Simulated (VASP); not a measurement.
# MnO2 (Pyrolusite): X-ray absorption with a core hole, part 3 of 3

Wanted: the near-edge structure of MnO2 (Pyrolusite). The cell has space group P4_2/mnm. The start is a cell from a database of measured crystal structures.

VASP 6.6.1, plane waves and PAW; the level of theory is named at each step.

Still holding for the runs below: The magnetic state follows from one typed start and may not be the lowest. The k-mesh is coarse for a metal. Oxides and halides of Mn are often magnetic insulators, and a metal at this level, without U or exact exchange, may be an artefact.

So far. Step 3 (K edge, Wyckoff site O f, full hole, excited electron …): The smoothed xx curve reaches a tenth of its top at about 520 eV.

### Step 4. K edge, Wyckoff site O f, no hole

This step: supercell core-hole method, PBE, no hole, spin-polarised from an antiferromagnetic start; plane waves and PAW (O, Mn_pv, O) (VASP 6.6.1).

With CLZ = 0 the final states feel no hole, which shows what the hole does. NBANDS covers the range above the edge.

Input file INCAR:

```
SYSTEM = MnO2
PREC = Accurate
ENCUT = 400
EDIFF = 1E-06
NELM = 100
ISMEAR = 0
SIGMA = 0.05
LREAL = .FALSE.
ALGO = Normal
GGA = PE
NBANDS = 120
ISPIN = 2
MAGMOM = 0 4 4 -4 -4 0 0 0 0 0 0 0
LASPH = .TRUE.
LMAXMIX = 4
LWAVE = .FALSE.
LCHARG = .FALSE.
KPAR = 2
ICORELEVEL = 2
CLNT = 1
CLN = 1
CLL = 0
CLZ = 0
CH_LSPEC = .TRUE.
CH_NEDOS = 1500
CH_SIGMA = 0.5
```

Input file POSCAR:

```
MnO2
1.0
    4.3983000000      0.0000000000      2.8730000000
    0.0000000000      4.3983000000      2.8730000000
   -4.3983000000      0.0000000000      2.8730000000
O Mn O
1 4 7
Direct
    0.5551500000      0.1948500000      0.7500000000
    0.2500000000      0.5000000000      0.7500000000
    0.7500000000      0.5000000000      0.2500000000
    0.0000000000      0.0000000000      0.0000000000
    0.5000000000      0.0000000000      0.5000000000
    0.0551500000      0.1948500000      0.2500000000
    0.0000000000      0.6948500000      0.3051500000
    0.5000000000      0.6948500000      0.8051500000
    0.9448500000      0.8051500000      0.7500000000
    0.4448500000      0.8051500000      0.2500000000
    0.0000000000      0.3051500000      0.6948500000
    0.5000000000      0.3051500000      0.1948500000
```

Input file KPOINTS:

```
Automatic mesh
0
Gamma
3 3 3
0 0 0
```

PAW data sets: O, Mn_pv and O (PBE family, release 64).

Started as:

```
> mpirun -np 8 vasp_std
```

What it wrote:

```text
[banner, memory and clock lines left out]
running    8 mpi-ranks, on    1 nodes
 distrk:  each k-point on    4 cores,    2 groups
 distr:  one band on    1 cores,    4 groups

 POSCAR found type information on POSCAR O MnO
 POSCAR found :  3 types and      12 ions
 [... a notice as in an earlier step ...]

 LDA part: xc-table for (Slater+PW92), standard interpolation
 POSCAR, INCAR and KPOINTS ok, starting setup
 FFT: planning ... GRIDC
 FFT: planning ... GRID_SOFT
 FFT: planning ... GRID
 WAVECAR not read
 entering main loop
       N       E                     dE             d eps       ncg     rms          rms(c)
DAV:   1     0.105181987908E+04    0.10518E+04   -0.36382E+04  3880   0.857E+02
DAV:   2    -0.176417530170E+02   -0.10695E+04   -0.96050E+03  3840   0.291E+02
DAV:   3    -0.125565717607E+03   -0.10792E+03   -0.10332E+03  4296   0.105E+02
DAV:   4    -0.127502920820E+03   -0.19372E+01   -0.19308E+01  4264   0.140E+01
DAV:   5    -0.127513732460E+03   -0.10812E-01   -0.10806E-01  4784   0.103E+00    0.641E+01
DAV:   6    -0.116387488415E+03    0.11126E+02   -0.30260E+01  4800   0.585E+01    0.742E+01
DAV:   7    -0.101670859373E+03    0.14717E+02   -0.94674E+01  4416   0.615E+01    0.297E+01
DAV:   8    -0.966302925714E+02    0.50406E+01   -0.37686E+00  4560   0.131E+01    0.121E+01
DAV:   9    -0.959431654095E+02    0.68713E+00   -0.78502E-01  4800   0.638E+00    0.513E+00
DAV:  10    -0.959524714804E+02   -0.93061E-02   -0.37989E-01  4312   0.191E+00    0.253E+00
DAV:  11    -0.959567418685E+02   -0.42704E-02   -0.41201E-02  4384   0.113E+00    0.193E+00
DAV:  12    -0.959523096322E+02    0.44322E-02   -0.38018E-02  4264   0.129E+00    0.117E+00
DAV:  13    -0.959487315806E+02    0.35781E-02   -0.56738E-03  4208   0.540E-01    0.278E-01
DAV:  14    -0.959485404486E+02    0.19113E-03   -0.71169E-04  4376   0.216E-01    0.995E-02
DAV:  15    -0.959486263619E+02   -0.85913E-04   -0.20224E-04  4216   0.127E-01    0.103E-01
DAV:  16    -0.959486024179E+02    0.23944E-04   -0.90185E-05  4200   0.866E-02    0.316E-02
DAV:  17    -0.959486083203E+02   -0.59024E-05   -0.17735E-05  4376   0.188E-02    0.205E-02
DAV:  18    -0.959486086505E+02   -0.33027E-06   -0.22549E-06  4240   0.114E-02
   1 F= -.95948609E+02 E0= -.95945800E+02  d E =-.561722E-02  mag=     0.0000
 Starting Core_Hole_Spec
 Ending Core_Hole_Spec
```

The job ended after 34 s (8 MPI ranks of Intel Xeon Platinum 8488C (Sapphire Rapids), shared host; peak memory 1.4 GiB; 4 min of CPU time).

OUTCAR, selected parts (step 4):

```text
 Found      8 irreducible k-points:

   NELECT =     100.0000    total number of electrons

 the core state eigenenergies are
   1-  1s   -500.5839
   2-  1s  -6418.9318  2s   -734.0968  2p   -620.3092  3s    -75.0407
   3-  1s  -6418.9322  2s   -734.0971  2p   -620.3096  3s    -75.0408
   4-  1s  -6418.9318  2s   -734.0967  2p   -620.3092  3s    -75.0407
   5-  1s  -6418.9318  2s   -734.0967  2p   -620.3092  3s    -75.0407
   6-  1s   -500.5839
   7-  1s   -500.5840
   8-  1s   -500.5840
   9-  1s   -500.5839
  10-  1s   -500.5839
  11-  1s   -500.5840
  12-  1s   -500.5840

 E-fermi :   5.3476

 spin component 1
 k-point     1 :       0.0000    0.0000    0.0000
  band No.  band energies     occupation
    ...
     47       4.2972      1.00000
     48       4.6075      1.00000
     49       4.7397      1.00000
     50       4.9089      1.00000
     51       5.1642      1.00000
     52       5.7255      0.00000
     53       6.3196      0.00000
     54       6.5045      0.00000
     55       6.5212      0.00000
     56       6.8949      0.00000
    ...

 k-point     2 :       0.3333    0.0000    0.0000
  band No.  band energies     occupation
    ...
     46       3.8179      1.00000
     47       4.1542      1.00000
     48       4.4221      1.00000
     49       4.5202      1.00000
     50       4.6168      1.00000
     51       6.3541      0.00000
     52       6.4169      0.00000
     53       6.4183      0.00000
     54       6.6288      0.00000
     55       6.9481      0.00000
    ...

 k-point     3 :       0.0000    0.0000    0.3333
  band No.  band energies     occupation
    ...
     46       3.9997      1.00000
     47       4.3418      1.00000
     48       4.3898      1.00000
     49       4.8990      1.00000
     50       4.9825      1.00000
     51       5.4653      0.00044
     52       6.0224      0.00000
     53       6.3807      0.00000
     54       6.6174      0.00000
     55       6.7187      0.00000
    ...

 k-point     4 :       0.0000    0.3333    0.0000
  band No.  band energies     occupation
    ...
     46       3.9690      1.00000
     47       3.9700      1.00000
     48       4.1992      1.00000
     49       4.3213      1.00000
     50       4.8090      1.00000
     51       6.0784      0.00000
     52       6.2893      0.00000
     53       6.3011      0.00000
     54       6.6528      0.00000
     55       6.6718      0.00000
    ...

  Total       -2.6625107     -2.6625107     -3.2363884     -0.0002407      0.0000000     -0.0000000
  in kB      -38.3766115    -38.3766115    -46.6483083     -0.0034699      0.0000000     -0.0000000
  external PRESSURE =     -41.1338438 kB  Pullay stress =       0.0000000 kB

 POSITION                                       TOTAL-FORCE (eV/Angst)
 -----------------------------------------------------------------------------------
     -0.85701      0.85701      4.30950        -0.133914      0.133914     -0.000000
     -2.19915      2.19915      4.30950         0.000000     -0.000000     -0.000000
      2.19915      2.19915      4.30950        -0.000001      0.000001     -0.000000
      0.00000      0.00000      0.00000        -0.000000      0.000000     -0.000001
      0.00000      0.00000      2.87300        -0.000000      0.000000      0.000001
     -0.85701      0.85701      1.43650        -0.133863      0.133863     -0.000000
     -1.34214      3.05616      2.87300         0.133954      0.133954      0.000042
     -1.34214      3.05616      5.74600         0.133954      0.133954     -0.000042
      0.85701      3.54129      7.18250         0.133915     -0.133915     -0.000000
      0.85701      3.54129      4.30950         0.133863     -0.133863     -0.000000
     -3.05616      1.34214      2.87300        -0.133954     -0.133954      0.000042
      1.34214      1.34214      2.87300        -0.133954     -0.133954     -0.000042
 -----------------------------------------------------------------------------------
    total drift:                               -0.000000      0.000000      0.000000

  FREE ENERGIE OF THE ION-ELECTRON SYSTEM (eV)
  ---------------------------------------------------
  free  energy   TOTEN  =       -95.9486086505 eV

  energy  without entropy=      -95.9429914344  energy(sigma->0) =      -95.94580004

[... 9 parts as in an earlier step ...]

[... 8 further parts left out ...]
```

This step gave:

```
free energy (TOTEN)     : -95.9486 eV
energy at zero smearing : -95.9458 eV
Fermi energy            : 5.348 eV
pressure                : -4.113 GPa
```

The imaginary dielectric function times 10^5 has structure finer than the step of the table below, so its rows give means over 1 eV, whole bins alone (the curve runs from 516 to 561 eV). Peaks (eV: height): xx 521.8: 59.6, 523.7: 49.5, 537.3: 59.9, 546.6: 28.5, 549.9: 18.4; zz 523.2: 71.3, 535.6: 66.5, 542.9: 20.7, 554.0: 17.3.

Smoothed further by a Gaussian, to a width of roughly 1 to 1.2 eV in all; heights scale with one over the cell volume; the energy axis is the program's own, and the fall at its high end is where NBANDS ends. Imaginary dielectric function times 10^5 against photon energy; means over each step:

```
photon energy (eV)       xx       zz
               517        0        0
               518  0.00687  0.00100
               519    0.645    0.175
               520     7.54     4.89
               521     36.9     25.1
               522     52.4     49.9
               523     35.9     69.0
               524     41.9     47.3
               525     7.95     5.87
               526   0.0970   0.0379
               527  0.00165   3.1e-4
               528    0.210    0.158
               529     2.42     2.30
               530     4.82     4.00
               531     15.1     14.3
               532     19.7     21.9
               533     19.4     27.5
               534     19.8     39.1
               535     33.9     59.4
               536     43.6     58.9
               537     53.2     37.0
               538     45.1     16.1
               539     22.8     9.08
               540     10.0     4.90
               541     7.20     8.52
               542     8.92     12.2
               543     7.59     19.4
               544     5.84     13.0
               545     12.3     6.70
               546     19.7     8.15
               547     23.7     11.8
               548     11.1     9.79
               549     11.8     9.07
               550     17.3     8.65
               551     11.5     8.17
               552     8.19     9.38
               553     9.21     10.9
               554     9.84     16.2
               555     3.78     9.30
               556    0.564     2.02
               557  0.00521   0.0430
               558        0        0
```

The smoothed xx curve reaches a tenth of its top at about 520 eV.

### Step 5. Summary

This step: supercell core-hole method, PBE; plane waves and PAW (VASP 6.6.1).

No new run; the numbers come from the runs before.

Core-hole runs:

```
site                              hole  cost (core minutes)
 O f  full hole, excited electron kept                 4.93
 O f                           no hole                 4.53
```

### Step 6. Summary of results

```json
{
 "K edge of O f, full hole, excited electron kept": "xx reaches a tenth of its top at 520.13 eV on the program's axis; share within the next 5 eV of the next 20 eV: 27 %",
 "K edge of O f, no hole": "xx reaches a tenth of its top at 519.93 eV on the program's axis; share within the next 5 eV of the next 20 eV: 38 %"
}
```

What this shows: The O K edge, for light polarised along x, reaches a tenth of its top at 520.13 eV on the program's axis. That mark passes over any weaker pre-edge, and only dipole transitions enter. The electron from the core stays in the cell and fills some of the lowest empty states. Whether the program still counts those as final states wasn't checked, so features at and just under the onset are in doubt. Share of the first 20 eV of absorption that lies within 5 eV of the onset: 38 % with no hole and 27 % with full hole, excited electron kept. One site of the element was run (Wyckoff letter f). With 12 atoms and a 3×3×3 mesh the peak shapes still carry the imprint of the mesh, and the holes are close enough to feel one another. The fall at the high end is where NBANDS ends. The other core electrons stay frozen, so neither the program's energy axis nor the change of TOTEN is an excitation energy; spectra are aligned at the onset when set beside measurement. The given cell is kept, although it stands at -4.5 GPa at PBE and ENCUT = 400 eV, which holds the mismatch of the given cell with this functional and any basis-set error. The atoms weren't relaxed and carry forces of up to 0.19 eV/Å at PBE in the cell without a hole, so the numbers belong to the given coordinates, and a relaxation would change them. All of it rests on one antiferromagnetic start, which may not be the order of the real compound. Not tabulated here, as repeats of values shown or as unfit to read for their mesh, reference level or band range: core levels (K edge).

[Lines on the potential files, build, host, timing and source positions are cut from VASP's logs without a mark.]

[Logs are printed without paths, hosts, clocks, repeated set-up lines and the standing remarks that a program may print on its own settings, such as how far it seeks lower states.]

[Hosts, paths, dates, database ids (printed as entryN), source tags and the programs' standing remarks are cut or masked in the printed files.]
